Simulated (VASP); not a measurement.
# Li7Hg8 (a cell with a defect) in VASP: a series of runs

The runs below take Li7Hg8 (a cell with a defect) through single point, with PBE.

Everything below comes from runs of VASP 6.6.1. Logs are shortened: lines on timing, memory, paths and dates and some standing lists are left out, and cuts for length are marked.

### Step 1. The crystal as given

The cell holds a defect, 15 atoms: a = 6.533 Å, b = 6.533 Å, c = 6.533 Å, α = 90.00°, β = 90.00°, γ = 90.00°.

### Step 2. Single point, PBE

The input, INCAR:

```
SYSTEM = Li7Hg8
PREC     = Accurate       ! precision mode
ENCUT    = 520            ! plane-wave cutoff, eV
EDIFF    = 1E-7           ! SCF threshold, eV
ISMEAR   = -1             ! smearing method
SIGMA    = 0.1            ! smearing width, eV
LREAL    = Auto         
LASPH    = .TRUE.         ! aspherical terms in the spheres
NELM     = 100            ! most SCF steps
ALGO     = Fast           ! electronic algorithm
ISIF     = 2              ! what is computed and relaxed
LWAVE    = .FALSE.        ! write WAVECAR
LCHARG   = .FALSE.        ! write CHGCAR
GGA      = PE             ! functional
NBANDS   = 72             ! bands
```

The input, KPOINTS:

```
regular mesh
0
G
  2 2 2
  0 0 0
```

The input, POSCAR:

```
Li7Hg8
1.0
    6.5326280000      0.0000000000      0.0000000000
    0.0000000000      6.5326280000      0.0000000000
    0.0000000000      0.0000000000      6.5326280000
Li Hg
7 8
Direct
   -0.0007649295     -0.0012720761      0.0007286501
   -0.0012290613     -0.0012172743      0.5001908880
   -0.0004312200      0.4986394450      0.0004469870
   -0.0011335407      0.4984976950      0.5009203034
    0.4986868991     -0.0011684425      0.0006769098
    0.4995548499     -0.0015125613      0.5001999195
    0.4992263450      0.4988277306      0.5008105467
    0.2561024445      0.2557733274      0.2437016159
    0.2562013328      0.2553206765      0.7575043306
    0.2559143120      0.7415201049      0.2437297823
    0.2560657059      0.7419061670      0.7572989002
    0.7419790320      0.2559207412      0.2432918268
    0.7419309656      0.2554713050      0.7577742066
    0.7421021065      0.7413367178      0.2431052250
    0.7420809818      0.7418322305      0.7577654812
```

Potentials or basis: VASP PAW PBE potentials, release 64 (Li_sv, Hg).

The run is started by

```bash
$ cat potpaw_PBE.64/Li_sv/POTCAR potpaw_PBE.64/Hg/POTCAR > POTCAR
$ mpirun -np 1 vasp_std > vasp.out
```

OUTCAR:

```text
SYSTEM = Li7Hg8
   PREC = Accurate
   ENCUT = 520
   EDIFF = 1E-7
   ISMEAR = -1
   LREAL = Auto
   LASPH = .TRUE.
   NELM = 100
   ISIF = 2
   GGA = PE

 ion  position               nearest neighbor table
   1  0.999  0.999  0.001-   9 2.86   8 2.86  10 2.86  14 2.86  13 2.86  15 2.86  12 2.86  11 2.86

   2  0.999  0.999  0.500-   8 2.91  12 2.91  10 2.91  13 2.91  14 2.91  15 2.91  11 2.91   9 2.91

   3  1.000  0.499  0.000-  10 2.80   8 2.80  14 2.80   9 2.80  11 2.80  12 2.80  15 2.80  13 2.81
[... 11 lines left out ...]
   9  0.256  0.255  0.758-   5 2.80   3 2.80   7 2.80   1 2.86   4 2.86   6 2.86   2 2.91  13 3.17
                             8 3.18  11 3.18  11 3.35   8 3.36  13 3.36
  10  0.256  0.742  0.244-   3 2.80   7 2.80   5 2.80   1 2.86   6 2.86   4 2.86   2 2.91   8 3.17
                            14 3.18  11 3.18  11 3.35  14 3.36   8 3.36
  11  0.256  0.742  0.757-   7 2.80   3 2.80   5 2.80   4 2.86   1 2.86   6 2.86   2 2.91  15 3.17
                            10 3.18   9 3.18   9 3.35  10 3.35  15 3.36
  12  0.742  0.256  0.243-   5 2.80   3 2.80   7 2.80   6 2.86   1 2.86   4 2.86   2 2.91  14 3.17
                            13 3.17   8 3.17   8 3.36  13 3.36  14 3.36
  13  0.742  0.255  0.758-   5 2.80   7 2.80   3 2.81   4 2.86   6 2.86   1 2.86   2 2.91  12 3.17
                             9 3.17  15 3.18  15 3.36   9 3.36  12 3.36
  14  0.742  0.741  0.243-   3 2.80   7 2.80   5 2.80   6 2.86   1 2.86   4 2.86   2 2.91  15 3.17
                            12 3.17  10 3.18  10 3.36  12 3.36  15 3.36
  15  0.742  0.742  0.758-   7 2.80   5 2.80   3 2.80   6 2.86   4 2.86   1 2.86   2 2.91  14 3.17
                            11 3.17  13 3.18  13 3.36  11 3.36  14 3.36

  LATTYP: Found a simple cubic cell.
 ALAT       =     6.5326280000

  Lattice vectors:

 A1 = (   6.5326280000,   0.0000000000,   0.0000000000)
 A2 = (   0.0000000000,   6.5326280000,   0.0000000000)
 A3 = (   0.0000000000,   0.0000000000,   6.5326280000)

Analysis of symmetry for initial positions (statically):
=====================================================================
 Subroutine PRICEL returns:
 Original cell was already a primitive cell.

 Routine SETGRP: Setting up the symmetry group for a
 simple cubic supercell.

 Subroutine GETGRP returns: Found  1 space group operations
 (whereof  1 operations were pure point group operations)
 out of a pool of 48 trial point group operations.

The static configuration has the point symmetry C_1 .

Analysis of symmetry for dynamics (positions and initial velocities):
=====================================================================
[... 140 lines left out ...]
  volume/ion in A,a.u.               =      18.59       125.42
  Fermi-wavevector in a.u.,A,eV,Ry     =   1.225694  2.316226 20.440395  1.502327
  Thomas-Fermi vector in A             =   2.360723
   LORBIT       =      0    0 simple, 1 ext, 2 COOP (PROOUT), +10 PAW based schemes
   GGA     = PE    functional components
   LHFCALC =     F    Hartree Fock is set to
   AEXX    =    0.0000 exact exchange contribution
   IVDW    =     0    specifies the selected vdW correction
   LEPSILON=     F    determine dielectric tensor
   LRPA    =     F    only Hartree local field effects (RPA)
 non-spin polarized calculation
 RMM-DIIS sequential band-by-band and
  energy-cutoff  :      520.00
  volume of cell :      278.78
 maximum number of plane-waves:      7568
 NGX is ok and might be reduce to    50
   NGX = 25   NGY = 25   NGZ = 25

 number of electron     116.9999953 magnetization

 Free energy of the ion-electron system (eV)
  ---------------------------------------------------
  ext. energy  EPLUGINS =         0.00000000
  ---------------------------------------------------
  free energy    TOTEN  =       -20.81754205 eV

  energy without entropy =      -20.60091673  energy(sigma->0) =      -20.70922939

 E-fermi :   2.3069     XC(G=0):  -9.9692

 val. band max:        2.2470628789   @ k =   0.0000   0.0000   0.0000
 cond. band min:       3.2860100218   @ k =   0.0000   0.5000   0.0000
 fundamental gap:      1.0389471429
 Fermi energy:         2.3068945369

 k-point     1 :       0.0000    0.0000    0.0000
  band No.  band energies     occupation
      1     -43.8841      2.00000
      2     -43.6767      2.00000
      3     -43.6763      2.00000
      4     -43.6759      2.00000
      5     -43.6048      2.00000
      6     -43.6043      2.00000
[... 573 lines left out ...]
     69       6.5215      0.00000
     70       6.5237      0.00000
 [bands above 70 left out]

------------------------ aborting loop because EDIFF is reached ----------------------------------------

  FORCE on cell =-STRESS in cart. coord.  units (eV):
  Direction    XX          YY          ZZ          XY          YZ          ZX
  --------------------------------------------------------------------------------------
  -------------------------------------------------------------------------------------
  Total        5.0429854      5.0368227      5.0498944     -0.0062148      0.0022020      0.0016504
  in kB       28.9824107     28.9469931     29.0221174     -0.0357167      0.0126553      0.0094850
  external PRESSURE =      28.9838404 kB  Pullay stress =       0.0000000 kB

 VOLUME and BASIS-vectors are now :
 -----------------------------------------------------------------------------
  energy-cutoff  :      520.00
  volume of cell :      278.78
      direct lattice vectors                 reciprocal lattice vectors
     6.532628000  0.000000000  0.000000000     0.153077751  0.000000000  0.000000000
     0.000000000  6.532628000  0.000000000     0.000000000  0.153077751  0.000000000
     0.000000000  0.000000000  6.532628000     0.000000000  0.000000000  0.153077751

 POSITION                                       TOTAL-FORCE (eV/Angst)
 -----------------------------------------------------------------------------------
      6.52763      6.52432      0.00476        -0.000822      0.000822     -0.000373
      6.52460      6.52468      3.26756         0.000628     -0.001175      0.002405
      6.52981      3.25743      0.00292        -0.000852     -0.000387     -0.004118
      6.52522      3.25650      3.27233         0.000781      0.002412     -0.002140
      3.25774      6.52499      0.00442         0.003048     -0.005042      0.002854
      3.26341      6.52275      3.26762        -0.001908      0.001787      0.000497
      3.26126      3.25866      3.27161        -0.000190     -0.000939     -0.000558
      1.67302      1.67087      1.59201         0.000810     -0.000486      0.001086
      1.67367      1.66792      4.94849        -0.001479      0.005217     -0.002869
      1.67179      4.84407      1.59220         0.002814     -0.000078     -0.001971
      1.67278      4.84660      4.94715        -0.000037     -0.002981      0.002837
      4.84707      1.67183      1.58933        -0.000843     -0.001098      0.000748
      4.84676      1.66890      4.95026         0.001274      0.003397     -0.000287
      4.84788      4.84288      1.58812        -0.003152      0.001818      0.002537
      4.84774      4.84611      4.95020        -0.000074     -0.003268     -0.000647
 -----------------------------------------------------------------------------------
    total drift:                                0.005136      0.010156     -0.003495

  FREE ENERGIE OF THE ION-ELECTRON SYSTEM (eV)
  ---------------------------------------------------
  free  energy   TOTEN  =       -20.8175420507 eV

  energy  without entropy=      -20.6009167273  energy(sigma->0) =      -20.70922939
```

OSZICAR:

```text
N       E                     dE             d eps       ncg     rms          rms(c)
DAV:   1     0.104591663374E+04    0.10459E+04   -0.54074E+04  1152   0.167E+03
DAV:   2     0.585099232764E+02   -0.98741E+03   -0.94919E+03  1152   0.454E+02
DAV:   3    -0.133866887347E+02   -0.71897E+02   -0.70411E+02  1400   0.110E+02
[... 13 lines left out ...]
RMM:  58    -0.208175417824E+02   -0.12163E-06   -0.13171E-06  1146   0.489E-03    0.742E-04
RMM:  59    -0.208175419028E+02   -0.12035E-06   -0.11966E-06  1144   0.485E-03    0.716E-04
RMM:  60    -0.208175419620E+02   -0.59183E-07   -0.11302E-06  1112   0.484E-03    0.723E-04
RMM:  61    -0.208175419924E+02   -0.30375E-07   -0.11768E-06  1137   0.486E-03    0.768E-04
RMM:  62    -0.208175420507E+02   -0.58377E-07   -0.93434E-07  1099   0.478E-03
   1 F= -.20817542E+02 E0= -.20709229E+02  d E =-.216625E+00
```

stdout:

```text
POSCAR found type information on POSCAR LiHg
[... 18 lines left out ...]
 num prob  num prob  num prob  num prob  num prob  num prob  num prob  num prob  num prob  num prob  num prob  num prob  num prob  num prob  num prob  num prob  num prob  num prob  num prob  num prob  num prob  num prob  num prob  num prob  num prob  num prob  num prob  num prob  num prob  num prob  num prob  num prob  num prob  num prob  num prob  num prob  num prob  num prob  num prob  num prob  num prob  num prob  num prob  num prob  num prob  num prob  num prob  num prob  num prob  num prob  num prob  num prob  num prob  num prob  num prob  num prob  num prob  num prob  num prob  num prob  num prob  num prob  num prob  num prob  num prob  num prob  num prob  num prob  num prob  num prob  num prob  num prob  num prob  num prob  num prob  num prob  num prob  num prob  num prob  num p
```

Wall time 8.9 min (1 thread of Intel Xeon Platinum 8488C (Sapphire Rapids), shared host); peak memory 0.41 GiB.

Results:

```yaml
Free_energy: -20.8175 eV
Largest_force: 0.007 eV/Å
Band_gap_on_the_k_mesh: none (metal or under the smearing width)
```

Forces on the atoms (eV/Å):
```
Li  -0.001  0.001  0.000
Li   0.001 -0.001  0.002
Li  -0.001  0.000 -0.004
Li   0.001  0.002 -0.002
Li   0.003 -0.005  0.003
Li  -0.002  0.002  0.000
Li   0.000 -0.001 -0.001
Hg   0.001  0.000  0.001
Hg  -0.001  0.005 -0.003
Hg   0.003  0.000 -0.002
Hg   0.000 -0.003  0.003
Hg  -0.001 -0.001  0.001
Hg   0.001  0.003  0.000
Hg  -0.003  0.002  0.003
Hg   0.000 -0.003 -0.001
```

Levels at points of the mesh, in eV from the Fermi level:
| k point | band 56 | band 57 | band 58 | band 59 | band 60 | band 61 | band 62 | band 63 |
| --- | --- | --- | --- | --- | --- | --- | --- | --- |
| (0.00, 0.00, 0.00) | -1.08 | -1.08 | -0.54 | -0.54 | -0.54 | -0.06 | -0.06 | -0.06 |
| (0.50, 0.00, 0.00) | -1.07 | -0.81 | -0.48 | -0.38 | 0.98 | 0.98 | 1.03 | 1.03 |
| (0.00, 0.50, 0.00) | -1.07 | -0.81 | -0.48 | -0.38 | 0.98 | 0.98 | 1.03 | 1.03 |
| (0.00, 0.00, 0.50) | -1.07 | -0.81 | -0.48 | -0.38 | 0.98 | 0.98 | 1.03 | 1.03 |
| (0.50, 0.50, 0.00) | -0.27 | -0.09 | -0.09 | -0.08 | 1.95 | 2.29 | 2.52 | 2.52 |
| (0.00, 0.50, 0.50) | -0.27 | -0.09 | -0.09 | -0.08 | 1.95 | 2.29 | 2.52 | 2.52 |
| (0.50, 0.00, 0.50) | -0.27 | -0.09 | -0.09 | -0.08 | 1.95 | 2.29 | 2.52 | 2.52 |
| (0.50, 0.50, 0.50) | 3.18 | 3.18 | 3.19 | 3.20 | 3.21 | 3.39 | 3.39 | 3.40 |

Caveat: the k mesh is coarse (spacing up to 0.48 Å⁻¹), so the values aren't converged; the cutoff is under 1.25 times the usual one of these potentials, so pressure, stress and relaxed cells hold a basis-set (Pulay) error. Spin-orbit coupling is left out, which matters for the levels of Hg.

(Continued in part 2 of 2.)
